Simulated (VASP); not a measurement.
# Mg3CdO4 (Pm-3m) in VASP: notebook

One crystal, Mg3CdO4, is run at these levels: PBEsol; tasks: single point, relaxation of cell and atoms.

Program: VASP 6.6.1. These are calculated values, not measurements. Logs are shortened: lines on timing, memory, paths and dates and some standing lists are left out, and cuts for length are marked.

**1. Starting point**

Symmetry: Pm-3m, No. 221, cubic system. The conventional cell has a = 4.391 Å, b = 4.391 Å, c = 4.391 Å, α = 90.00°, β = 90.00°, γ = 90.00°. Around Mg (site symmetry 4/mmm) lie 6 O at 2.20 Å. Cd (site symmetry m-3m) has 6 O at 2.20 Å as nearest neighbours. O (site symmetry 4/mmm) has 4 Mg at 2.20 Å and 2 Cd at 2.20 Å as nearest neighbours. Around O (site symmetry m-3m) lie 6 Mg at 2.20 Å.

The cell comes from a database or a generator and needn't be the stable form of this composition.

**2. Single point, PBEsol**

Input file INCAR:

```
SYSTEM = Mg3CdO4
  ALGO = Normal
  EDIFF = 1E-6
  ENCUT = 520
  GGA = PS
  ISIF = 2
  ISMEAR = 0
  LASPH = .TRUE.
  LCHARG = .TRUE.
  LELF = .TRUE.
  LREAL = .FALSE.
  LVHAR = .TRUE.
  LWAVE = .FALSE.
  NBANDS = 31
  NELM = 100
  PREC = Accurate
  SIGMA = 0.02
```

Input file KPOINTS:

```
k-points
0
G
  6 6 6
  0 0 0
```

Input file POSCAR:

```
Mg3CdO4
1.0
    4.3913357382      0.0000000000      0.0000000000
    0.0000000000      4.3913357382      0.0000000000
    0.0000000000      0.0000000000      4.3913357382
Mg Cd O
3 1 4
Direct
    0.0000000000      0.5000000000      0.5000000000
    0.5000000000      0.0000000000      0.5000000000
    0.5000000000      0.5000000000      0.0000000000
    0.0000000000      0.0000000000      0.0000000000
    0.5000000000      0.0000000000      0.0000000000
    0.5000000000      0.5000000000      0.5000000000
    0.0000000000      0.0000000000      0.5000000000
    0.0000000000      0.5000000000      0.0000000000
```

Potentials or basis: VASP PAW PBE potentials, release 64 (Mg, Cd, O).

Started as:

```console
cat potpaw_PBE.64/Mg/POTCAR potpaw_PBE.64/Cd/POTCAR potpaw_PBE.64/O/POTCAR > POTCAR
mpirun -np 1 vasp_std > vasp.out
```

OUTCAR:

```text
SYSTEM = Mg3CdO4
   EDIFF = 1E-6
   ENCUT = 520
   GGA = PS
   ISIF = 2
   ISMEAR = 0
   LASPH = .TRUE.
   LREAL = .FALSE.
   NELM = 100
   PREC = Accurate

 ion  position               nearest neighbor table
   1  0.000  0.500  0.500-   6 2.20   7 2.20   8 2.20   8 2.20   7 2.20   6 2.20   3 3.11   4 3.11
                             2 3.11   2 3.11   4 3.11   3 3.11   4 3.11   2 3.11   3 3.11   4 3.11
   2  0.500  0.000  0.500-   5 2.20   6 2.20   7 2.20   5 2.20   6 2.20   7 2.20   3 3.11   4 3.11
                             1 3.11   1 3.11   3 3.11   3 3.11   3 3.11   1 3.11   4 3.11   4 3.11
   3  0.500  0.500  0.000-   5 2.20   6 2.20   8 2.20   6 2.20   5 2.20   8 2.20   1 3.11   2 3.11
                             1 3.11   2 3.11   4 3.11   2 3.11   2 3.11   1 3.11   4 3.11   4 3.11
   4  0.000  0.000  0.000-   5 2.20   7 2.20   8 2.20   7 2.20   8 2.20   5 2.20   1 3.11   2 3.11
                             1 3.11   1 3.11   3 3.11   2 3.11   1 3.11   2 3.11   3 3.11   3 3.11
   5  0.500  0.000  0.000-   2 2.20   3 2.20   4 2.20   2 2.20   3 2.20   4 2.20
   6  0.500  0.500  0.500-   1 2.20   2 2.20   3 2.20   3 2.20   2 2.20   1 2.20
   7  0.000  0.000  0.500-   1 2.20   2 2.20   4 2.20   4 2.20   1 2.20   2 2.20
   8  0.000  0.500  0.000-   1 2.20   3 2.20   4 2.20   1 2.20   4 2.20   3 2.20

  LATTYP: Found a simple cubic cell.
 ALAT       =     4.3913357382

  Lattice vectors:

 A1 = (   4.3913357382,   0.0000000000,   0.0000000000)
 A2 = (   0.0000000000,   4.3913357382,   0.0000000000)
 A3 = (   0.0000000000,   0.0000000000,   4.3913357382)

Analysis of symmetry for initial positions (statically):
=====================================================================
 Subroutine PRICEL returns:
 Original cell was already a primitive cell.

 Routine SETGRP: Setting up the symmetry group for a
 simple cubic supercell.

 Subroutine GETGRP returns: Found 48 space group operations
 (whereof 48 operations were pure point group operations)
 out of a pool of 48 trial point group operations.

The static configuration has the point symmetry O_h .

Analysis of symmetry for dynamics (positions and initial velocities):
=====================================================================
 Subroutine PRICEL returns:
 Original cell was already a primitive cell.

 Routine SETGRP: Setting up the symmetry group for a
 simple cubic supercell.

 Subroutine GETGRP returns: Found 48 space group operations
 (whereof 48 operations were pure point group operations)
 out of a pool of 48 trial point group operations.

The dynamic configuration has the point symmetry O_h .

[... 113 lines left out ...]
   POTIM  = 0.5000    time-step for ionic-motion
   TEBEG  =    0.0;   TEEND  =   0.0 temperature during run
   PSTRESS=    0.0 pullay stress
   NELECT =      42.0000    total number of electrons
   NUPDOWN=      -1.0000    fix difference up-down
   EMIN   =  10.00;   EMAX   =-10.00  energy-range for DOS
   EFERMI =   0.00;   METHOD = LEGACY
   ISMEAR =     0;   SIGMA  =   0.02  broadening in eV -4-tet -1-fermi 0-gaus
   EFERMI_NEDOS =   21; number of points for ismear=-14 and -15
   IALGO  =     38    algorithm
   IMIX   =      4    mixing-type and parameters
     AMIX     =   0.40;   BMIX     =  1.00
     AMIX_MAG =   1.60;   BMIX_MAG =  1.00
  volume/ion in A,a.u.               =      10.59        71.43
  Fermi-wavevector in a.u.,A,eV,Ry     =   1.295870  2.448838 22.847963  1.679278
  Thomas-Fermi vector in A             =   2.427362
   LORBIT       =      0    0 simple, 1 ext, 2 COOP (PROOUT), +10 PAW based schemes
   GGA     = PS    functional components
   LHFCALC =     F    Hartree Fock is set to
   AEXX    =    0.0000 exact exchange contribution
   IVDW    =     0    specifies the selected vdW correction
   LEPSILON=     F    determine dielectric tensor
   LRPA    =     F    only Hartree local field effects (RPA)
 non-spin polarized calculation
 Gauss-broadening in eV      SIGMA  =   0.02
  energy-cutoff  :      520.00
  volume of cell :       84.68
 maximum number of plane-waves:      2301
 NGX is ok and might be reduce to    36
   NGX = 17   NGY = 17   NGZ = 17

 number of electron      41.9999965 magnetization

 Free energy of the ion-electron system (eV)
  ---------------------------------------------------
  ext. energy  EPLUGINS =         0.00000000
  ---------------------------------------------------
  free energy    TOTEN  =       -45.03304050 eV

  energy without entropy =      -45.03304050  energy(sigma->0) =      -45.03304050

 E-fermi :   4.1791     XC(G=0): -11.3323

 val. band max:        4.0736922562   @ k =   0.5000   0.5000   0.5000
 cond. band min:       5.1465993341   @ k =   0.0000   0.0000   0.0000
 fundamental gap:      1.0729070779
 Fermi energy:         4.1790821188

 k-point     1 :       0.0000    0.0000    0.0000
  band No.  band energies     occupation
      1     -14.5774      2.00000
      2     -13.4988      2.00000
      3     -13.4988      2.00000
      4     -13.2218      2.00000
      5      -2.8896      2.00000
      6      -2.8896      2.00000
[... 669 lines left out ...]
     30      16.8800      0.00000
     31      16.8800      0.00000

------------------------ aborting loop because EDIFF is reached ----------------------------------------

  FORCE on cell =-STRESS in cart. coord.  units (eV):
  Direction    XX          YY          ZZ          XY          YZ          ZX
  --------------------------------------------------------------------------------------
  -------------------------------------------------------------------------------------
  Total        0.2292907      0.2292907      0.2292907      0.0000000     -0.0000000      0.0000000
  in kB        4.3381760      4.3381760      4.3381760      0.0000000     -0.0000000      0.0000000
  external PRESSURE =       4.3381760 kB  Pullay stress =       0.0000000 kB

 VOLUME and BASIS-vectors are now :
 -----------------------------------------------------------------------------
  energy-cutoff  :      520.00
  volume of cell :       84.68
      direct lattice vectors                 reciprocal lattice vectors
     4.391335738  0.000000000  0.000000000     0.227721144  0.000000000  0.000000000
     0.000000000  4.391335738  0.000000000     0.000000000  0.227721144  0.000000000
     0.000000000  0.000000000  4.391335738     0.000000000  0.000000000  0.227721144

 POSITION                                       TOTAL-FORCE (eV/Angst)
 -----------------------------------------------------------------------------------
      0.00000      2.19567      2.19567         0.000000      0.000000      0.000000
      2.19567      0.00000      2.19567         0.000000      0.000000      0.000000
      2.19567      2.19567      0.00000         0.000000      0.000000      0.000000
      0.00000      0.00000      0.00000         0.000000      0.000000      0.000000
      2.19567      0.00000      0.00000         0.000000      0.000000      0.000000
      2.19567      2.19567      2.19567         0.000000      0.000000      0.000000
      0.00000      0.00000      2.19567         0.000000      0.000000      0.000000
      0.00000      2.19567      0.00000         0.000000      0.000000      0.000000
 -----------------------------------------------------------------------------------
    total drift:                                0.000000      0.000000     -0.000000

  FREE ENERGIE OF THE ION-ELECTRON SYSTEM (eV)
  ---------------------------------------------------
  free  energy   TOTEN  =       -45.0330405043 eV

  energy  without entropy=      -45.0330405043  energy(sigma->0) =      -45.03304050
```

OSZICAR:

```text
N       E                     dE             d eps       ncg     rms          rms(c)
DAV:   1     0.268567265508E+03    0.26857E+03   -0.22082E+04  1264   0.130E+03
DAV:   2    -0.321724102922E+02   -0.30074E+03   -0.28835E+03  1470   0.310E+02
DAV:   3    -0.507930744231E+02   -0.18621E+02   -0.18517E+02  1546   0.818E+01
DAV:   4    -0.509214568550E+02   -0.12838E+00   -0.12834E+00  1305   0.747E+00
DAV:   5    -0.509220062433E+02   -0.54939E-03   -0.54937E-03  1505   0.482E-01    0.186E+01
DAV:   6    -0.450798242981E+02    0.58422E+01   -0.18859E+01  1535   0.466E+01    0.140E+01
DAV:   7    -0.451108586891E+02   -0.31034E-01   -0.18578E+00  1254   0.965E+00    0.805E+00
DAV:   8    -0.450528689439E+02    0.57990E-01   -0.32023E-01  1359   0.414E+00    0.125E+00
DAV:   9    -0.450327002232E+02    0.20169E-01   -0.54567E-02  1387   0.164E+00    0.230E-01
DAV:  10    -0.450330017435E+02   -0.30152E-03   -0.80608E-03  1342   0.679E-01    0.978E-02
DAV:  11    -0.450330396556E+02   -0.37912E-04   -0.12580E-04  1502   0.127E-01    0.436E-02
DAV:  12    -0.450330423506E+02   -0.26950E-05   -0.30366E-05  1339   0.463E-02    0.168E-02
DAV:  13    -0.450330409440E+02    0.14066E-05   -0.13183E-05  1377   0.253E-02    0.829E-03
DAV:  14    -0.450330405043E+02    0.43979E-06   -0.83443E-07   753   0.870E-03
   1 F= -.45033041E+02 E0= -.45033041E+02  d E =-.647145E-15
```

Run time: 26 s. Hardware: 1 thread of Intel Xeon 6975P-C (Granite Rapids), shared host; peak memory 0.22 GiB.

Results:

```yaml
Free_energy: -45.0330 eV
Pressure: 0.4 GPa
Band_gap_on_the_k_mesh: 1.07 eV, indirect (least direct gap 3.04 eV)
```

Levels at points of the mesh, in eV from the valence-band top:
```csv
k point,band 17,band 18,band 19,band 20,band 21,band 22,band 23,band 24,band 25,band 26
"(0.00, 0.00, 0.00)",-3.14,-3.14,-1.96,-1.96,-1.96,1.07,5.34,6.71,6.71,7.84
"(0.50, 0.00, 0.00)",-2.69,-2.69,-2.51,-2.33,-2.33,4.63,4.87,8.05,8.59,8.59
"(0.50, 0.50, 0.00)",-3.05,-2.45,-2.45,-2.45,0.00,6.13,6.23,6.23,6.43,8.64
"(0.50, 0.50, 0.50)",-2.16,-2.16,-2.16,0.00,0.00,4.87,4.87,4.87,5.03,8.43
```

Caveat: the PAW data sets were made with another functional, which shifts forces and pressure a little. A k mesh can miss the band edges.

[end of part 1 of 2]
